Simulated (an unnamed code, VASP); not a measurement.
# Cu2O (Cuprite): VASP beside the unnamed code, part 2 of 3

Aim: how closely do two programs agree when they are given the same cell, functional and k mesh? The cell is taken from a series of runs on this material, whose earlier steps may have relaxed, scaled, displaced or heated it; both programs get it as it stands.

VASP 6.6.1 and the unnamed code.

So far: The starting structure; the unnamed code: zone-centre phonons, LDA.

## Step 3: VASP: zone-centre phonons, LDA

Level of this step: LDA, no spin polarisation; plane waves and PAW (Cu, O) (VASP).

The same cell, functional (in two slightly different forms) and mesh now go to VASP, with its own data sets.

Lines of VASP's logs that name or quote its potential files are left out.

INCAR reads:

```
SYSTEM = Cu2O
PREC = Accurate
ENCUT = 600
EDIFF = 1E-08
NELM = 120
ISMEAR = 0
SIGMA = 0.01
LREAL = .FALSE.
ALGO = Normal
GGA = CA
NBANDS = 34
LASPH = .TRUE.
LORBIT = 11
LWAVE = .FALSE.
LCHARG = .FALSE.
ISIF = 2
IBRION = 8
LEPSILON = .TRUE.
GGA_COMPAT = .FALSE.
EFERMI = MIDGAP
KPAR = 2
```

POSCAR reads:

```
Cu2O
1.0
    4.1662921075      0.0000000000      0.0000000000
    0.0000000000      4.1662921075      0.0000000000
    0.0000000000      0.0000000000      4.1662921075
Cu O
4 2
Direct
    0.2500000000      0.2500000000      0.2500000000
    0.2500000000      0.7500000000      0.7500000000
    0.7500000000      0.7500000000      0.2500000000
    0.7500000000      0.2500000000      0.7500000000
    0.0000000000      0.0000000000      0.0000000000
    0.5000000000      0.5000000000      0.5000000000
```

KPOINTS reads:

```
Automatic mesh
0
Gamma
8 8 8
0 0 0
```

The projector-augmented-wave data sets are Cu and O (LDA family, release 64).

Started as:

```
mpirun -np 2 vasp_std
```

Log:

```text
[banner, memory and clock lines left out]
running    2 mpi-ranks, on    1 nodes
 distrk:  each k-point on    1 cores,    2 groups
 distr:  one band on    1 cores,    1 groups

 POSCAR found type information on POSCAR CuO
 POSCAR found :  2 types and       6 ions
 LDA part: xc-table for (Slater(with rela. corr.)+CA(PZ))
 , standard interpolation
 POSCAR, INCAR and KPOINTS ok, starting setup
 FFT: planning ... GRIDC
 FFT: planning ... GRID_SOFT
 FFT: planning ... GRID
 WAVECAR not read
 entering main loop
       N       E                     dE             d eps       ncg     rms          rms(c)
DAV:   1     0.558170574616E+03    0.55817E+03   -0.27934E+04  2380   0.301E+03
DAV:   2     0.610674718275E+02   -0.49710E+03   -0.48252E+03  2384   0.511E+02
DAV:   3    -0.319979315400E+02   -0.93065E+02   -0.89922E+02  3146   0.246E+02
DAV:   4    -0.388193091366E+02   -0.68214E+01   -0.66956E+01  3632   0.735E+01
DAV:   5    -0.389048888347E+02   -0.85580E-01   -0.85436E-01  3332   0.104E+01    0.190E+01
DAV:   6    -0.359346222162E+02    0.29703E+01   -0.64319E+01  3164   0.160E+02    0.123E+01
DAV:   7    -0.325773514591E+02    0.33573E+01   -0.15763E+01  3092   0.991E+01    0.319E+00
DAV:   8    -0.326518866159E+02   -0.74535E-01   -0.18261E+00  3316   0.908E+00    0.164E+00
DAV:   9    -0.326073552474E+02    0.44531E-01   -0.80638E-02  3422   0.431E+00    0.647E-01
DAV:  10    -0.326011734515E+02    0.61818E-02   -0.40611E-02  3258   0.352E+00    0.271E-01
DAV:  11    -0.325997635286E+02    0.14099E-02   -0.76943E-03  3862   0.107E+00    0.649E-02
DAV:  12    -0.325997026095E+02    0.60919E-04   -0.86303E-04  3242   0.314E-01    0.220E-02
DAV:  13    -0.325997111227E+02   -0.85133E-05   -0.14471E-04  3162   0.173E-01    0.124E-02
DAV:  14    -0.325997085870E+02    0.25357E-05   -0.17635E-05  3264   0.955E-02    0.376E-03
DAV:  15    -0.325997084364E+02    0.15061E-06   -0.11463E-06  3698   0.150E-02    0.206E-03
DAV:  16    -0.325997083878E+02    0.48599E-07   -0.25139E-07  3096   0.365E-03    0.562E-04
DAV:  17    -0.325997083844E+02    0.33760E-08   -0.21021E-08  1666   0.170E-03
   1 F= -.32599708E+02 E0= -.32599708E+02  d E =0.000000E+00
 Linear response reoptimize wavefunctions to high precision
DAV:   1    -0.325997083851E+02   -0.72669E-09   -0.26193E-08  2866   0.141E-03
DAV:   2    -0.325997083852E+02   -0.11187E-09   -0.10132E-09  1320   0.324E-04
DAV:   3    -0.325997083852E+02    0.44565E-10   -0.18888E-10  1322   0.135E-04
 Linear response G [H, r] |phi>, progress :
  Direction:   1
       N       E                     dE             d eps       ncg     rms
RMM:   1    -0.157091121143E+03   -0.15709E+03   -0.56958E+02  3305   0.454E+02
RMM:   2    -0.153210288972E+03    0.38808E+01   -0.21987E+01  2974   0.895E+01
RMM:   3    -0.158300248453E+03   -0.50900E+01   -0.21144E+01  3688   0.340E+01
RMM:   4    -0.158917737242E+03   -0.61749E+00   -0.16937E+00  3620   0.708E+00
RMM:   5    -0.158960197986E+03   -0.42461E-01   -0.18947E-01  3778   0.212E+00
RMM:   6    -0.158965021516E+03   -0.48235E-02   -0.22420E-02  3891   0.587E-01
RMM:   7    -0.158965935466E+03   -0.91395E-03   -0.36843E-03  3883   0.197E-01
RMM:   8    -0.158966046328E+03   -0.11086E-03   -0.56824E-04  3930   0.750E-02
RMM:   9    -0.158966072224E+03   -0.25897E-04   -0.15933E-04  3911   0.351E-02
RMM:  10    -0.158966077112E+03   -0.48878E-05   -0.81559E-05  3836   0.215E-02
RMM:  11    -0.158966078511E+03   -0.13989E-05   -0.73694E-05  3689   0.167E-02
RMM:  12    -0.158966078967E+03   -0.45551E-06   -0.73786E-05  3359   0.160E-02
RMM:  13    -0.158966079094E+03   -0.12760E-06   -0.74159E-05  3170   0.160E-02
RMM:  14    -0.158966079619E+03   -0.52465E-06   -0.79181E-05  3135   0.162E-02
 Linear response G [H, r] |phi>, progress :
  Direction:   2
       N       E                     dE             d eps       ncg     rms
RMM:   1    -0.157000337956E+03   -0.15700E+03   -0.56392E+02  3391   0.454E+02
RMM:   2    -0.155699964183E+03    0.13004E+01   -0.19513E+01  2949   0.861E+01
RMM:   3    -0.160703899468E+03   -0.50039E+01   -0.20569E+01  3725   0.337E+01
RMM:   4    -0.161331718797E+03   -0.62782E+00   -0.15236E+00  3585   0.705E+00
RMM:   5    -0.161373271074E+03   -0.41552E-01   -0.18937E-01  3799   0.228E+00
RMM:   6    -0.161378086087E+03   -0.48150E-02   -0.22624E-02  3914   0.619E-01
RMM:   7    -0.161379036882E+03   -0.95079E-03   -0.38181E-03  3893   0.206E-01
RMM:   8    -0.161379144883E+03   -0.10800E-03   -0.59921E-04  3952   0.795E-02
RMM:   9    -0.161379177207E+03   -0.32324E-04   -0.15794E-04  3939   0.366E-02
RMM:  10    -0.161379180461E+03   -0.32537E-05   -0.48016E-05  3882   0.222E-02
RMM:  11    -0.161379184458E+03   -0.39965E-05   -0.61591E-05  3790   0.165E-02
RMM:  12    -0.161379181730E+03    0.27277E-05   -0.28603E-05  3448   0.155E-02
RMM:  13    -0.161379183320E+03   -0.15901E-05   -0.43228E-05  3227   0.153E-02
RMM:  14    -0.161379183732E+03   -0.41230E-06   -0.46992E-05  3128   0.155E-02
[...]
RMM:   7    -0.242282358199E+01   -0.45625E-03   -0.49795E-04  3641   0.110E-01
RMM:   8    -0.242288225995E+01   -0.58678E-04   -0.90362E-05  3451   0.331E-02
RMM:   9    -0.242288718310E+01   -0.49232E-05   -0.10164E-05  3404   0.987E-03
RMM:  10    -0.242288751867E+01   -0.33557E-06   -0.11000E-06  3293   0.309E-03
[...]
RMM:   9    -0.190704001310E+01    0.14734E-04   -0.35288E-05  8077   0.292E-02    0.225E-03
RMM:  10    -0.190698752547E+01    0.52488E-04   -0.28445E-06  8123   0.949E-03    0.131E-03
RMM:  11    -0.190698585955E+01    0.16659E-05   -0.65057E-07  8308   0.317E-03    0.490E-04
RMM:  12    -0.190697882553E+01    0.70340E-05   -0.26846E-07  7950   0.167E-03    0.114E-04
RMM:  13    -0.190698446917E+01   -0.56436E-05   -0.50891E-07  8463   0.107E-03    0.387E-05
RMM:  14    -0.190698377272E+01    0.69645E-06   -0.45514E-07  7225   0.934E-04    0.215E-05
RMM:  15    -0.190698342806E+01    0.34467E-06   -0.45180E-07  5786   0.916E-04    0.544E-06
 change of polarisation eV/A/(eV/A) component  2 :    -0.384     3.711    -0.297
 dielectric tensor                  component  2 :    -0.960    10.286    -0.744
 Linear response to external field, progress :
  Direction:   3
       N       E                     dE             d eps       ncg     rms          rms(c)
RMM:   1    -0.844122785551E+00   -0.84412E+00   -0.45309E+00  5629   0.370E+01
RMM:   2    -0.169258281226E+01   -0.84846E+00    0.18012E+00  6282   0.740E+00    0.147E+00
RMM:   3    -0.182596770128E+01   -0.13338E+00    0.42798E-01  6479   0.384E+00    0.832E-01
RMM:   4    -0.189754456193E+01   -0.71577E-01   -0.22359E-02  7301   0.236E+00    0.950E-02
RMM:   5    -0.190280587381E+01   -0.52613E-02    0.34197E-03  7313   0.102E+00    0.655E-02
RMM:   6    -0.190496942553E+01   -0.21636E-02   -0.30633E-04  6969   0.500E-01    0.345E-02
RMM:   7    -0.190656123481E+01   -0.15918E-02   -0.48637E-04  6937   0.248E-01    0.113E-02
RMM:   8    -0.190705733609E+01   -0.49610E-03   -0.36672E-04  8108   0.111E-01    0.858E-03
RMM:   9    -0.190703986733E+01    0.17469E-04   -0.35282E-05  8066   0.294E-02    0.218E-03
RMM:  10    -0.190698851455E+01    0.51353E-04   -0.33524E-06  8080   0.958E-03    0.135E-03
RMM:  11    -0.190698607176E+01    0.24428E-05   -0.79874E-07  8313   0.324E-03    0.509E-04
RMM:  12    -0.190697875171E+01    0.73200E-05   -0.58899E-07  7940   0.172E-03    0.115E-04
RMM:  13    -0.190698396472E+01   -0.52130E-05   -0.45479E-07  8490   0.108E-03    0.258E-05
RMM:  14    -0.190698363842E+01    0.32630E-06   -0.47930E-07  7348   0.961E-04    0.195E-05
RMM:  15    -0.190698339740E+01    0.24103E-06   -0.48625E-07  5471   0.926E-04    0.631E-06
 change of polarisation eV/A/(eV/A) component  3 :    -0.304    -0.377     3.711
 dielectric tensor                  component  3 :    -0.760    -0.944    10.286
 Linear response DOF=           2
 Linear response progress:
  Degree of freedom:   1/  2
       N       E                     dE             d eps       ncg     rms          rms(c)
RMM:   1    -0.249735283105E+00   -0.24974E+00   -0.36038E-01 15632   0.765E+00
RMM:   2    -0.243677118792E+00    0.60582E-02   -0.12551E-02 12823   0.146E+00    0.160E-01
RMM:   3    -0.244352838998E+00   -0.67572E-03   -0.38482E-03 15379   0.414E-01    0.102E-01
RMM:   4    -0.244653681450E+00   -0.30084E-03   -0.40012E-04 15294   0.146E-01    0.125E-02
RMM:   5    -0.244627622157E+00    0.26059E-04   -0.36360E-05 15760   0.312E-02    0.654E-03
RMM:   6    -0.244633439570E+00   -0.58174E-05    0.54200E-07 13720   0.114E-02    0.273E-03
RMM:   7    -0.244632618432E+00    0.82114E-06   -0.11013E-06 13488   0.917E-03    0.121E-03
RMM:   8    -0.244630235710E+00    0.23827E-05   -0.14044E-06 15240   0.422E-03    0.407E-04
RMM:   9    -0.244627152464E+00    0.30832E-05   -0.25505E-07 16137   0.167E-03    0.292E-04
RMM:  10    -0.244626047545E+00    0.11049E-05   -0.39728E-07 14464   0.604E-04    0.874E-05
RMM:  11    -0.244626069274E+00   -0.21729E-07   -0.42373E-07 15690   0.485E-04    0.467E-05
RMM:  12    -0.244626034935E+00    0.34340E-07   -0.48933E-07 15916   0.347E-04    0.281E-05
RMM:  13    -0.244625962556E+00    0.72379E-07   -0.44570E-07 17704   0.311E-04    0.654E-06
RMM:  14    -0.244625963051E+00   -0.49542E-09   -0.37068E-07 17397   0.291E-04    0.352E-06
RMM:  15    -0.244625963455E+00   -0.40379E-09   -0.16598E-07 17211   0.284E-04    0.106E-06
RMM:  16    -0.244625970117E+00   -0.66621E-08   -0.22247E-07 18967   0.280E-04    0.912E-07
RMM:  17    -0.244625964583E+00    0.55345E-08   -0.19058E-07 14816   0.277E-04    0.403E-07
RMM:  18    -0.244625965826E+00   -0.12437E-08   -0.20522E-07 16571   0.277E-04    0.166E-07
RMM:  19    -0.244625966763E+00   -0.93663E-09   -0.21022E-07 11321   0.277E-04    0.659E-08
 first order change of Fermi-energy   0.79852E-04
 force on displaced ion       1 direction 1 : -11.474  -9.835  -9.835
 Born effective charge ion    1 direction 1 :   0.864   0.357   0.357
 Linear response progress:
  Degree of freedom:   2/  2
       N       E                     dE             d eps       ncg     rms          rms(c)
RMM:   1    -0.389228853858E+00   -0.38923E+00    0.23886E-01 14835   0.535E+00
RMM:   2    -0.357472562886E+00    0.31756E-01   -0.28128E-02  8416   0.206E+00    0.148E-01
RMM:   3    -0.359719115097E+00   -0.22466E-02   -0.87346E-03 10483   0.597E-01    0.721E-02
RMM:   4    -0.360336556649E+00   -0.61744E-03   -0.10082E-03  9025   0.351E-01    0.856E-02
RMM:   5    -0.360965752777E+00   -0.62920E-03   -0.34618E-04  8975   0.205E-01    0.168E-02
RMM:   6    -0.360981064368E+00   -0.15312E-04   -0.13399E-04 11430   0.627E-02    0.709E-03
RMM:   7    -0.360940108995E+00    0.40955E-04   -0.38254E-06 10323   0.154E-02    0.472E-03
RMM:   8    -0.360948017248E+00   -0.79083E-05   -0.14650E-06 11559   0.706E-03    0.905E-04
RMM:   9    -0.360944474807E+00    0.35424E-05   -0.75837E-08 11001   0.237E-03    0.347E-04
RMM:  10    -0.360941319542E+00    0.31553E-05   -0.29389E-08 11545   0.138E-03    0.132E-04
RMM:  11    -0.360941532426E+00   -0.21288E-06    0.11335E-08 10065   0.635E-04    0.827E-05
RMM:  12    -0.360942188718E+00   -0.65629E-06   -0.96133E-08 11924   0.549E-04    0.283E-05
RMM:  13    -0.360942263035E+00   -0.74317E-07    0.27596E-09 10805   0.414E-04    0.200E-05
RMM:  14    -0.360942204649E+00    0.58386E-07   -0.48931E-08 12639   0.385E-04    0.570E-06
RMM:  15    -0.360942135647E+00    0.69002E-07   -0.43231E-08 12418   0.384E-04    0.719E-07
RMM:  16    -0.360942139061E+00   -0.34145E-08   -0.20067E-08 12891   0.373E-04    0.429E-07
 first order change of Fermi-energy   0.15473E-03
 force on displaced ion       5 direction 1 : -20.633  -0.000  -0.000
 Born effective charge ion    5 direction 1 :  -1.736   0.000   0.000
 Born effective charges drift removed
 Linear response finished
```

Hardware: 2 MPI ranks of Intel Xeon Platinum 8488C (Sapphire Rapids), shared host.

(Part 2 of 3 ends here.)

[Lines on the potential files, build, host, timing and source positions are cut from VASP's logs without a mark.]

[Logs are printed without paths, hosts, clocks, repeated set-up lines and the standing remarks that a program may print on its own settings, such as how far it seeks lower states.]

[Hosts, paths, dates, database ids (printed as entryN), source tags and the programs' standing remarks are cut or masked in the printed files.]

[VASP runs that did not converge can be left out without a line of their own.]
